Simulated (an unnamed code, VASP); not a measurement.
# TaS2: VASP beside the unnamed code, part 2 of 2

One calculation is typed for both programs; each brings its own data sets and cutoff. How far apart do they land?

VASP 6.6.1 and the unnamed code.

So far: Set-up; the unnamed code: band structure, HSE06, spin-orbit coupling.

### 3. VASP: band structure, HSE06, spin-orbit coupling

Level of this step: HSE06, spin-orbit coupling; plane waves and PAW (Ta_pv, S) (VASP).

The same cell, functional, mesh and smearing now go to VASP, with its own data sets and cutoff.

Lines of VASP's logs that name or quote its potential files are left out.

INCAR reads:

```
SYSTEM = TaS2
PREC = Accurate
ENCUT = 350
EDIFF = 1E-06
NELM = 100
ISMEAR = 0
SIGMA = 0.03
LREAL = .FALSE.
ALGO = Normal
LHFCALC = .TRUE.
AEXX = 0.25
GGA = PE
HFSCREEN = 0.2
LASPH = .TRUE.
LNONCOLLINEAR = .TRUE.
MAGMOM = 0 0 0 0 0 0 0 0 0
NBANDS = 34
GGA_COMPAT = .FALSE.
LSORBIT = .TRUE.
LMAXMIX = 4
PRECFOCK = Fast
LORBIT = 11
LWAVE = .FALSE.
LCHARG = .FALSE.
KPAR = 4
```

POSCAR reads:

```
TaS2
1.0
    3.3660002125      0.0000000000      0.0000000000
   -1.6830001063      2.9150416932      0.0000000000
    0.0000000000      0.0000000000      5.8975000000
Ta S
1 2
Direct
    0.0000000000      0.0000000000      0.0000000000
    0.6666666667      0.3333333333      0.7436477005
    0.3333333333      0.6666666667      0.2563522995
```

KPOINTS reads:

```
Automatic mesh
0
Gamma
5 5 3
0 0 0
```

KPOINTS_OPT reads:

```
Line mode
10
Line-mode
Reciprocal
  0.00000000   0.00000000   0.00000000 GAMMA
  0.50000000   0.00000000   0.00000000 M

  0.50000000   0.00000000   0.00000000 M
  0.33333333   0.33333333   0.00000000 K

  0.33333333   0.33333333   0.00000000 K
  0.00000000   0.00000000   0.00000000 GAMMA

  0.00000000   0.00000000   0.00000000 GAMMA
  0.00000000   0.00000000   0.50000000 A

  0.00000000   0.00000000   0.50000000 A
  0.50000000   0.00000000   0.50000000 L

  0.50000000   0.00000000   0.50000000 L
  0.33333333   0.33333333   0.50000000 H

  0.33333333   0.33333333   0.50000000 H
  0.00000000   0.00000000   0.50000000 A

  0.50000000   0.00000000   0.50000000 L
  0.50000000   0.00000000   0.00000000 M

  0.33333333   0.33333333   0.00000000 K
  0.33333333   0.33333333   0.50000000 H
```

Potentials, in the order of the species: Ta_pv and S (PBE family, release 64).

Command:

```console
> mpirun -np 4 vasp_ncl
```

Numbers of over 12 decimals in the logs are rounded to 6 here.

Output:

```text
[banner, memory and clock lines left out]
running    4 mpi-ranks, on    1 nodes
 distrk:  each k-point on    1 cores,    4 groups
 distr:  one band on    1 cores,    1 groups

 POSCAR found type information on POSCAR TaS
 POSCAR found :  2 types and       3 ions
 LDA part: xc-table for (Slater+PW92), standard interpolation
 found WAVECAR, reading the header
 POSCAR, INCAR and KPOINTS ok, starting setup
 FFT: planning ... GRIDC
 FFT: planning ... GRID_SOFT
 FFT: planning ... GRID
 reading WAVECAR
 the WAVECAR file was read successfully
 initial charge from wavefunction
 entering main loop
       N       E                     dE             d eps       ncg     rms          rms(c)
DAV:   1    -0.280150876992E+02   -0.28015E+02   -0.10063E+00   866   0.824E+00    0.327E+00
DAV:   2    -0.279995109338E+02    0.15577E-01   -0.88343E-02   860   0.266E+00    0.255E+00
DAV:   3    -0.280014506392E+02   -0.19397E-02   -0.18015E-02   896   0.989E-01    0.168E+00
DAV:   4    -0.280003687168E+02    0.10819E-02   -0.23852E-03   892   0.401E-01    0.932E-01
DAV:   5    -0.280001151888E+02    0.25353E-03   -0.11941E-03   914   0.228E-01    0.507E-01
DAV:   6    -0.280001141375E+02    0.10513E-05   -0.26207E-04   940   0.103E-01    0.283E-01
   1 F= -.28000093E+02 E0= -.27999915E+02  d E =-.356728E-03  mag=     0.0000     0.0000    -0.0025
 Start KPOINTS_OPT (optional k-point list driver)
k-point batch [1-12\90]
       N       E                     dE             ncg
DAV:   1    -0.357891329655E+03   -0.46406E+04      856
DAV:   2    -0.245893805478E+04   -0.21010E+04      974
DAV:   3    -0.263087298479E+04   -0.17193E+03      960
DAV:   4    -0.263734538043E+04   -0.64724E+01     1006
DAV:   5    -0.263751632665E+04   -0.17095E+00      962
DAV:   6    -0.263752169783E+04   -0.53712E-02     1010
DAV:   7    -0.263752190636E+04   -0.20854E-03      962
DAV:   8    -0.263752191347E+04   -0.71052E-05      914
DAV:   9    -0.263752191376E+04   -0.28917E-06      658
[...]
k-point batch [85-90\90]
       N       E                     dE             ncg
DAV:   1     0.393313747094E+04   -0.47442E+04      424
DAV:   2     0.294008477733E+04   -0.99305E+03      468
DAV:   3     0.287110249634E+04   -0.68982E+02      494
DAV:   4     0.286899970707E+04   -0.21028E+01      532
DAV:   5     0.286895492429E+04   -0.44783E-01      482
DAV:   6     0.286895388160E+04   -0.10427E-02      514
DAV:   7     0.286895385258E+04   -0.29014E-04      488
DAV:   8     0.286895385167E+04   -0.91184E-06      430
```

OUTCAR, selected parts (step 3):

```text
ion  position               nearest neighbor table
   1  0.000  0.000  0.000-   2 2.46   3 2.46   2 2.46   3 2.46   2 2.46   3 2.46
   2  0.667  0.333  0.744-   1 2.46   1 2.46   1 2.46
   3  0.333  0.667  0.256-   1 2.46   1 2.46   1 2.46

  LATTYP: Found a hexagonal cell.
 ALAT       =     3.3660002125
 C/A-ratio  =     1.7520795091

 Subroutine GETGRP returns: Found 12 space group operations
 (whereof 12 operations were pure point group operations)

The static configuration has the point symmetry D_3d.

 Found     12 irreducible k-points:

   k-points           NKPTS =     12   k-points in BZ     NKDIM =     75   number of bands    NBANDS=     34

   dimension x,y,z NGX =    24 NGY =   24 NGZ =   36
   dimension x,y,z NGXF=    48 NGYF=   48 NGZF=   72

   ENCUT  =  350.0 eV  25.72 Ry    5.07 a.u.   5.13  5.13  9.00*2*pi/ulx,y,z

   NELECT =      23.0000    total number of electrons

 k-points in reciprocal lattice and weights: Automatic mesh
   0.00000000  0.00000000  0.00000000       0.013
   0.20000000  0.00000000  0.00000000       0.080
   0.40000000  0.00000000  0.00000000       0.080
   0.20000000  0.20000000  0.00000000       0.080
   0.40000000  0.20000000  0.00000000       0.080
   0.00000000  0.00000000  0.33333333       0.027
   0.20000000  0.00000000  0.33333333       0.080
   0.00000000  0.20000000  0.33333333       0.080
   0.40000000  0.00000000  0.33333333       0.080
   0.00000000  0.40000000  0.33333333       0.080
   0.20000000  0.20000000  0.33333333       0.160
   0.40000000  0.20000000  0.33333333       0.160

  exchange ACFDT corr.  =         0.00000000  see jH, gK, PRB 81, 115126

 average (electrostatic) potential at core
       1 -33.7273       2 -82.8246       3 -82.8246

 E-fermi :   5.5073

 k-point     1 :       0.0000    0.0000    0.0000
  band No.  band energies     occupation
    ...
     20       4.2619      1.00000
     21       4.4045      1.00000
     22       4.4046      1.00000
     23       5.3615      1.00000
     24       5.3651      1.00000
     25       5.6650      0.00000
     26       5.6657      0.00000
     27       5.9926      0.00000
     28       5.9935      0.00000
     29       9.7987      0.00000
    ...

 k-point     2 :       0.2000    0.0000    0.0000
  band No.  band energies     occupation
    ...
     20       3.0397      1.00000
     21       3.4367      1.00000
     22       3.4367      1.00000
     23       5.1452      1.00000
     24       5.1463      1.00000
     25       6.8394      0.00000
     26       6.8398      0.00000
     27       7.1316      0.00000
     28       7.1326      0.00000
     29       9.8252      0.00000
    ...

 k-point     3 :       0.4000    0.0000    0.0000
  band No.  band energies     occupation
    ...
     20       1.5661      1.00000
     21       2.6763      1.00000
     22       2.6764      1.00000
     23       4.5173      1.00000
     24       4.5180      1.00000
     25       8.0988      0.00000
     26       8.0997      0.00000
     27       8.6621      0.00000
     28       8.6628      0.00000
     29      10.7093      0.00000
    ...

  energy-cutoff  :      350.00
  volume of cell :       57.87
      direct lattice vectors                 reciprocal lattice vectors
     3.366000212  0.000000000  0.000000000     0.297088514  0.171524133  0.000000000
    -1.683000106  2.915041693  0.000000000     0.000000000  0.343048267  0.000000000
     0.000000000  0.000000000  5.897500000     0.000000000  0.000000000  0.169563374

 POSITION                                       TOTAL-FORCE (eV/Angst)
 -----------------------------------------------------------------------------------
      0.00000      0.00000      0.00000        -0.000000      0.000000      0.000000
      1.68300      0.97168      4.38566         0.000000      0.000000      0.149801
     -0.00000      1.94336      1.51184         0.000000     -0.000000     -0.149801
 -----------------------------------------------------------------------------------
    total drift:                               -0.000013      0.000006     -0.000025

  FREE ENERGIE OF THE ION-ELECTRON SYSTEM (eV)
  ---------------------------------------------------
  free  energy   TOTEN  =       -28.0000932705 eV

  energy  without entropy=      -27.9997365420  energy(sigma->0) =      -27.99991491

 Spin-Orbit-Coupling matrix elements
 Ion:    1  E_soc:     -1.2928573
 Ion:    2  E_soc:     -0.0034184
 Ion:    3  E_soc:     -0.0034184

 total charge
# of ion       s       p       d       tot
------------------------------------------
    1        0.311   6.235   2.222   8.768
    2        1.351   2.395   0.000   3.746
    3        1.351   2.395   0.000   3.746
--------------------------------------------------
tot          3.014  11.025   2.222  16.261

 magnetization (x)
# of ion       s       p       d       tot
------------------------------------------
    1        0.000   0.000  -0.000  -0.000
    2        0.000   0.000   0.000   0.000
    3        0.000   0.000   0.000   0.000
--------------------------------------------------
tot          0.000   0.000  -0.000  -0.000

 magnetization (y)
# of ion       s       p       d       tot
------------------------------------------
    1        0.000   0.000   0.000   0.000
    2        0.000   0.000   0.000   0.000
    3        0.000   0.000   0.000   0.000
--------------------------------------------------
tot          0.000   0.000   0.000   0.000

 magnetization (z)
# of ion       s       p       d       tot
------------------------------------------
    1       -0.000   0.000   0.000   0.000
    2        0.000   0.000   0.000   0.000
    3        0.000   0.000   0.000   0.000
--------------------------------------------------
tot         -0.000   0.000   0.000   0.000

[... 3 further parts left out ...]
```

### 4. Comparison

Known differences besides the PAW data sets themselves: spin-orbit coupling enters by fully relativistic files in the unnamed code and inside the spheres in VASP; exact exchange at q = 0 is treated differently, which shows on coarse meshes; VASP keeps PBE cores, the unnamed code makes them for the functional; the data sets hold 25 valence electrons in the unnamed code (fully relativistic PAW (standard-fr) files) and 23 in VASP; the cutoff is 420 eV in the unnamed code and 350 eV in VASP; VASP takes a coarser grid for exact exchange (PRECFOCK = Fast). Total energies have different zeros and are not compared.

Forces (eV/Å; atoms numbered as in POSCAR):

```
atom       unnamed x, y, z          VASP x, y, z
 Ta1   0.000, 0.000, 0.000   0.000, 0.000, 0.000
  S2   0.000, 0.000, 0.125   0.000, 0.000, 0.150
  S3  0.000, 0.000, -0.125  0.000, 0.000, -0.150
```

The forces differ by 12 meV/Å r.m.s., which is 16.7 % of the r.m.s. force of 0.07 eV/Å (both taken over all components). Levels from 3 eV below to 2 eV above the Fermi level differ by 47 meV r.m.s. and 82 meV at most; each VASP level is matched to the nearest of the unnamed code, which flatters the figure a little.

### 5. Summary of results

| Property | Result |
| --- | --- |
| r.m.s. difference of levels near the Fermi level (band structure, HSE06, spin-orbit coupling) | 47 meV |
| r.m.s. force difference (band structure, HSE06, spin-orbit coupling) | 12 meV/Å |

The r.m.s. force difference is 12 meV/Å (band structure, HSE06, spin-orbit coupling), at about the 12 meV/Å picked in this series as the mark of a large difference. How closely two codes agree says nothing of how well the functional describes the real material.

[Lines on the potential files, build, host, timing and source positions are cut from VASP's logs without a mark.]

[Logs are printed without paths, hosts, clocks, repeated set-up lines and the standing remarks that a program may print on its own settings, such as how far it seeks lower states.]

[Hosts, paths, dates, database ids (printed as entryN), source tags and the programs' standing remarks are cut or masked in the printed files.]
